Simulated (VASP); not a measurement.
# ZrBrN in VASP: single point with LDA

Aim: the single point of ZrBrN with LDA.

Everything below comes from runs of VASP 6.6.1. Logs are shortened: lines on timing, memory, paths and dates and some standing lists are left out, and cuts for length are marked.

### 1 The cell of the first run

The cell holds a slab with vacuum, 12 atoms: a = 3.541 Å, b = 4.037 Å, c = 29.792 Å, α = 90.00°, β = 90.00°, γ = 90.00°.

### 2 Single point, LDA

Input file INCAR:

```
PREC = Accurate ; ENCUT = 520
EDIFF = 1E-6 ; ISMEAR = -1
SIGMA = 0.02 ; LREAL = False
LASPH = True ; NELM = 80
ALGO = Normal ; ISIF = 2
LWAVE = False ; LCHARG = False
GGA = CA ; NBANDS = 60
```

Input file KPOINTS:

```
Automatic mesh
0
Gamma
  8 6 1
```

Input file POSCAR:

```
ZrBrN
1.0
    3.5410149202      0.0000000000      0.0000000000
    0.0000000000      4.0373725428      0.0000000000
    0.0000000000      0.0000000000     29.7917000000
Br Zr N
4 4 4
Direct
    0.5000000000      0.5000000000      0.7344270539
    0.0000000000      0.0000000000      0.5382130222
    0.5000000000      0.5000000000      0.4617869778
    0.0000000000      0.0000000000      0.2655729461
    0.0000000000      0.5000000000      0.6656412905
    0.5000000000      0.0000000000      0.6067361851
    0.0000000000      0.5000000000      0.3932638149
    0.5000000000      0.0000000000      0.3343587095
    0.0000000000      0.0000000000      0.6456330937
    0.5000000000      0.5000000000      0.6267161728
    0.0000000000      0.0000000000      0.3732838272
    0.5000000000      0.5000000000      0.3543669063
```

Potentials or basis: VASP PAW LDA potentials, release 64 (Br, Zr_sv, N).

Run with:

```console
$ cat potpaw_LDA.64/Br/POTCAR potpaw_LDA.64/Zr_sv/POTCAR potpaw_LDA.64/N/POTCAR > POTCAR
$ mpirun -np 1 vasp_std > vasp.out
```

OUTCAR:

```text
PREC = Accurate
   ENCUT = 520
   EDIFF = 1E-6
   ISMEAR = -1
   LREAL = False
   LASPH = True
   NELM = 80
   ISIF = 2
   GGA = CA

 ion  position               nearest neighbor table
   1  0.500  0.500  0.734-   5 2.71   5 2.71
   2  0.000  0.000  0.538-   6 2.70   6 2.70
   3  0.500  0.500  0.462-   7 2.70   7 2.70
   4  0.000  0.000  0.266-   8 2.71   8 2.71
   5  0.000  0.500  0.666-   9 2.10   9 2.10  10 2.12  10 2.12   1 2.71   1 2.71   6 3.21   6 3.21
                             6 3.21   6 3.21
   6  0.500  0.000  0.607-  10 2.10  10 2.10   9 2.12   9 2.12   2 2.70   2 2.70   5 3.21   5 3.21
                             5 3.21   5 3.21
   7  0.000  0.500  0.393-  11 2.10  11 2.10  12 2.12  12 2.12   3 2.70   3 2.70   8 3.21   8 3.21
                             8 3.21   8 3.21
   8  0.500  0.000  0.334-  12 2.10  12 2.10  11 2.12  11 2.12   4 2.71   4 2.71   7 3.21   7 3.21
                             7 3.21   7 3.21
   9  0.000  0.000  0.646-   5 2.10   5 2.10   6 2.12   6 2.12
  10  0.500  0.500  0.627-   6 2.10   6 2.10   5 2.12   5 2.12
  11  0.000  0.000  0.373-   7 2.10   7 2.10   8 2.12   8 2.12
  12  0.500  0.500  0.354-   8 2.10   8 2.10   7 2.12   7 2.12

  LATTYP: Found a simple orthorhombic cell.
 ALAT       =     3.5410149202
 B/A-ratio  =     1.1401738298
 C/A-ratio  =     8.4133223585

  Lattice vectors:

 A1 = (   3.5410149202,   0.0000000000,   0.0000000000)
 A2 = (   0.0000000000,   4.0373725428,   0.0000000000)
 A3 = (   0.0000000000,   0.0000000000,  29.7917000000)

Analysis of symmetry for initial positions (statically):
=====================================================================
 Subroutine PRICEL returns:
 Original cell was already a primitive cell.

 Routine SETGRP: Setting up the symmetry group for a
 simple orthorhombic supercell.

 Subroutine GETGRP returns: Found  8 space group operations
 (whereof  4 operations were pure point group operations)
 out of a pool of  8 trial point group operations.

The static configuration has the point symmetry C_2v.
 The point group associated with its full space group is D_2h.

Analysis of symmetry for dynamics (positions and initial velocities):
=====================================================================
 Subroutine PRICEL returns:
 Original cell was already a primitive cell.

 Routine SETGRP: Setting up the symmetry group for a
 simple orthorhombic supercell.

 Subroutine GETGRP returns: Found  8 space group operations
 (whereof  4 operations were pure point group operations)
 out of a pool of  8 trial point group operations.

The dynamic configuration has the point symmetry C_2v.
 The point group associated with its full space group is D_2h.

 Subroutine INISYM returns: Found  8 space group operations
 (whereof  4 operations are pure point group operations),
 and found     1 'primitive' translations

----------------------------------------------------------------------------------------

                                     Primitive cell

  volume of cell :     425.9140

  direct lattice vectors                    reciprocal lattice vectors
     3.541014920  0.000000000  0.000000000     0.282404910  0.000000000  0.000000000
     0.000000000  4.037372543  0.000000000     0.000000000  0.247685838  0.000000000
     0.000000000  0.000000000 29.791700000     0.000000000  0.000000000  0.033566396

  length of vectors
     3.541014920  4.037372543 29.791700000     0.282404910  0.247685838  0.033566396

  position of ions in fractional coordinates (direct lattice)
     0.500000000  0.500000000  0.734427054
     0.000000000  0.000000000  0.538213022
     0.500000000  0.500000000  0.461786978
     0.000000000  0.000000000  0.265572946
     0.000000000  0.500000000  0.665641290
     0.500000000  0.000000000  0.606736185
     0.000000000  0.500000000  0.393263815
     0.500000000  0.000000000  0.334358710
     0.000000000  0.000000000  0.645633094
     0.500000000  0.500000000  0.626716173
     0.000000000  0.000000000  0.373283827
     0.500000000  0.500000000  0.354366906

  ion indices of the primitive-cell ions
   primitive index   ion index
                 1           1
                 2           2
                 3           3
                 4           4
                 5           5
                 6           6
                 7           7
                 8           8
                 9           9
                10          10
                11          11
                12          12

----------------------------------------------------------------------------------------

 KPOINTS: Automatic mesh

Automatic generation of k-mesh.
 Grid dimensions read from file:
 generate k-points for:    8    6    1

 Generating k-lattice:

  Cartesian coordinates                     Fractional coordinates (reciprocal lattice)
     0.035300614  0.000000000  0.000000000     0.125000000  0.000000000  0.000000000
     0.000000000  0.041280973  0.000000000     0.000000000  0.166666667  0.000000000
     0.000000000  0.000000000  0.033566396     0.000000000  0.000000000  1.000000000

  Length of vectors
     0.035300614  0.041280973  0.033566396

  Shift w.r.t. Gamma in fractional coordinates (k-lattice)
     0.000000000  0.000000000  0.000000000

 Subroutine IBZKPT returns following result:
 ===========================================

 Found     20 irreducible k-points:

 Following reciprocal coordinates:
            Coordinates               Weight
  0.000000  0.000000  0.000000      1.000000
  0.125000  0.000000  0.000000      2.000000
  0.250000  0.000000  0.000000      2.000000
  0.375000  0.000000  0.000000      2.000000
  0.500000  0.000000  0.000000      1.000000
  0.000000  0.166667  0.000000      2.000000
[... 12 lines left out ...]
  0.375000  0.500000  0.000000      2.000000
  0.500000  0.500000  0.000000      1.000000
   k-points           NKPTS =     20   k-points in BZ     NKDIM =     20   number of bands    NBANDS=     60
   number of dos      NEDOS =    301   number of ions     NIONS =     12
   total plane-waves  NPLWV = 188160
   dimension x,y,z NGX =    28 NGY =   30 NGZ =  224
   dimension x,y,z NGXF=    56 NGYF=   60 NGZF=  448
   ions per type =               4   4   4
   NGX,Y,Z   is equivalent  to a cutoff of  13.15, 12.35, 12.50 a.u.
   NGXF,Y,Z  is equivalent  to a cutoff of  26.29, 24.71, 25.00 a.u.
 SYSTEM =  unknown system
   PREC   = accura    normal or accurate (medium, high low for compatibility)
   ISTART =      0    job   : 0-new  1-cont  2-samecut
   ICHARG =      2    charge: 1-file 2-atom 10-const
   ISPIN  =      1    spin polarized calculation?
   LNONCOLLINEAR =      F non collinear calculations
   LSORBIT =      F    spin-orbit coupling
   LASPH  =      T    aspherical Exc in radial PAW
   ENCUT  =  520.0 eV  38.22 Ry    6.18 a.u.   6.58  7.51 55.39*2*pi/ulx,y,z
   NELM   =     80;   NELMIN=  2; NELMDL= -5     # of ELM steps
   EDIFF  = 0.1E-05   stopping-criterion for ELM
   LREAL  =      F    real-space projection
   EDIFFG = 0.1E-04   stopping-criterion for IOM
   NSW    =      0    number of steps for IOM
   IBRION =     -1    ionic relax: 0-MD 1-quasi-New 2-CG
   NFREE  =      0    steps in history (QN), initial steepest desc. (CG)
   ISIF   =      2    stress and relaxation
   ISYM   =      2    0-nonsym 1-usesym 2-fastsym
   POTIM  = 0.5000    time-step for ionic-motion
   TEBEG  =    0.0;   TEEND  =   0.0 temperature during run
   PSTRESS=    0.0 pullay stress
   NELECT =      96.0000    total number of electrons
   NUPDOWN=      -1.0000    fix difference up-down
   EMIN   =  10.00;   EMAX   =-10.00  energy-range for DOS
   EFERMI =   0.00;   METHOD = LEGACY
   ISMEAR =    -1;   SIGMA  =   0.02  broadening in eV -4-tet -1-fermi 0-gaus
   EFERMI_NEDOS =   21; number of points for ismear=-14 and -15
   IALGO  =     38    algorithm
   IMIX   =      4    mixing-type and parameters
     AMIX     =   0.40;   BMIX     =  1.00
     AMIX_MAG =   1.60;   BMIX_MAG =  1.00
  volume/ion in A,a.u.               =      35.49       239.52
  Fermi-wavevector in a.u.,A,eV,Ry     =   0.996303  1.882739 13.505401  0.992619
  Thomas-Fermi vector in A             =   2.128382
   LORBIT       =      0    0 simple, 1 ext, 2 COOP (PROOUT), +10 PAW based schemes
   GGA     = CA    functional components
   LHFCALC =     F    Hartree Fock is set to
   AEXX    =    0.0000 exact exchange contribution
   IVDW    =     0    specifies the selected vdW correction
   LEPSILON=     F    determine dielectric tensor
   LRPA    =     F    only Hartree local field effects (RPA)
 non-spin polarized calculation
  energy-cutoff  :      520.00
  volume of cell :      425.91
 maximum number of plane-waves:     11508
 NGX is ok and might be reduce to    28
   NGX = 13   NGY = 15   NGZ =111

 number of electron      95.9999990 magnetization

 Free energy of the ion-electron system (eV)
  ---------------------------------------------------
  ext. energy  EPLUGINS =         0.00000000
  ---------------------------------------------------
  free energy    TOTEN  =      -102.56891282 eV

  energy without entropy =     -102.56891282  energy(sigma->0) =     -102.56891282

 E-fermi :  -0.0972     XC(G=0):  -5.9381

 val. band max:       -0.6435658200   @ k =   0.0000   0.0000   0.0000
 cond. band min:       1.1035458524   @ k =   0.0000   0.0000   0.0000
 fundamental gap:      1.7471116725
 Fermi energy:        -0.0972122351

 k-point     1 :       0.0000    0.0000    0.0000
  band No.  band energies     occupation
      1     -48.5337      2.00000
      2     -48.5337      2.00000
      3     -48.4125      2.00000
      4     -48.4125      2.00000
      5     -27.0653      2.00000
      6     -27.0652      2.00000
[... 52 lines left out ...]
     59       4.0188      0.00000
     60       4.3866      0.00000

 k-point     2 :       0.1250    0.0000    0.0000
  band No.  band energies     occupation
      1     -48.5263      2.00000
      2     -48.5263      2.00000
      3     -48.4142      2.00000
      4     -48.4142      2.00000
      5     -27.0672      2.00000
      6     -27.0670      2.00000
[... 52 lines left out ...]
     59       4.3772      0.00000
     60       4.4496      0.00000

 k-point     3 :       0.2500    0.0000    0.0000
  band No.  band energies     occupation
      1     -48.5066      2.00000
      2     -48.5066      2.00000
      3     -48.4205      2.00000
      4     -48.4205      2.00000
      5     -27.0911      2.00000
      6     -27.0910      2.00000
[... 1060 lines left out ...]
     59       4.4104      0.00000
     60       4.4104      0.00000

 k-point    20 :       0.5000    0.5000    0.0000
  band No.  band energies     occupation
      1     -48.4544      2.00000
      2     -48.4544      2.00000
      3     -48.4458      2.00000
      4     -48.4458      2.00000
      5     -27.3140      2.00000
      6     -27.3140      2.00000
[... 52 lines left out ...]
     59       4.4779      0.00000
     60       4.4792      0.00000

------------------------ aborting loop because EDIFF is reached ----------------------------------------

  FORCE on cell =-STRESS in cart. coord.  units (eV):
  Direction    XX          YY          ZZ          XY          YZ          ZX
  --------------------------------------------------------------------------------------
  -------------------------------------------------------------------------------------
  Total        3.8239183      4.1202933      3.0309047      0.0000000      0.0000000      0.0000000
  in kB       14.3845845     15.4994699     11.4014739      0.0000000      0.0000000      0.0000000
  external PRESSURE =      13.7618428 kB  Pullay stress =       0.0000000 kB

 VOLUME and BASIS-vectors are now :
 -----------------------------------------------------------------------------
  energy-cutoff  :      520.00
  volume of cell :      425.91
      direct lattice vectors                 reciprocal lattice vectors
     3.541014920  0.000000000  0.000000000     0.282404910  0.000000000  0.000000000
     0.000000000  4.037372543  0.000000000     0.000000000  0.247685838  0.000000000
     0.000000000  0.000000000 29.791700000     0.000000000  0.000000000  0.033566396

 POSITION                                       TOTAL-FORCE (eV/Angst)
 -----------------------------------------------------------------------------------
      1.77051      2.01869     21.87983         0.000000      0.000000      0.146261
      0.00000      0.00000     16.03428         0.000000      0.000000     -0.039473
      1.77051      2.01869     13.75742         0.000000      0.000000      0.039473
      0.00000      0.00000      7.91187         0.000000      0.000000     -0.146261
      0.00000      2.01869     19.83059         0.000000      0.000000      0.127988
      1.77051      0.00000     18.07570         0.000000      0.000000     -0.038552
      0.00000      2.01869     11.71600         0.000000      0.000000      0.038552
      1.77051      0.00000      9.96111         0.000000      0.000000     -0.127988
      0.00000      0.00000     19.23451         0.000000      0.000000      0.019231
      1.77051      2.01869     18.67094         0.000000      0.000000     -0.001432
      0.00000      0.00000     11.12076         0.000000      0.000000      0.001432
      1.77051      2.01869     10.55719         0.000000      0.000000     -0.019231
 -----------------------------------------------------------------------------------
    total drift:                                0.000000     -0.000000      0.000000

  FREE ENERGIE OF THE ION-ELECTRON SYSTEM (eV)
  ---------------------------------------------------
  free  energy   TOTEN  =      -102.5689128195 eV

  energy  without entropy=     -102.5689128195  energy(sigma->0) =     -102.56891282
```

Run time: 15 min. Hardware: 1 thread of Intel Xeon Platinum 8259CL at 2.50GHz (Skylake/Cascade Lake), shared host; peak memory 0.61 GiB.

Results:

```yaml
Free_energy: -102.5689 eV
Largest_force: 0.146 eV/Å
Band_gap_on_the_k_mesh: 1.75 eV
```

Forces in eV/Å, atoms in the order of the input:
```
Br   0.000  0.000  0.146
Br   0.000  0.000 -0.039
Br   0.000  0.000  0.039
Br   0.000  0.000 -0.146
Zr   0.000  0.000  0.128
Zr   0.000  0.000 -0.039
Zr   0.000  0.000  0.039
Zr   0.000  0.000 -0.128
N    0.000  0.000  0.019
N    0.000  0.000 -0.001
N    0.000  0.000  0.001
N    0.000  0.000 -0.019
```

Levels at points of the mesh, in eV from the valence-band top:
```tsv
k point	band 46	band 47	band 48	band 49	band 50	band 51
(0.00, 0.00, 0.00)	-0.44	-0.06	0.00	1.75	1.75	3.15
(0.50, 0.00, 0.00)	-1.11	-1.01	-1.01	3.45	3.45	3.55
(0.00, 0.50, 0.00)	-1.11	-1.01	-1.01	2.78	2.78	2.83
(0.50, 0.50, 0.00)	-1.64	-1.63	-1.63	3.06	3.06	3.08
```

Caveat: there is no dipole correction, which matters where the two faces differ.
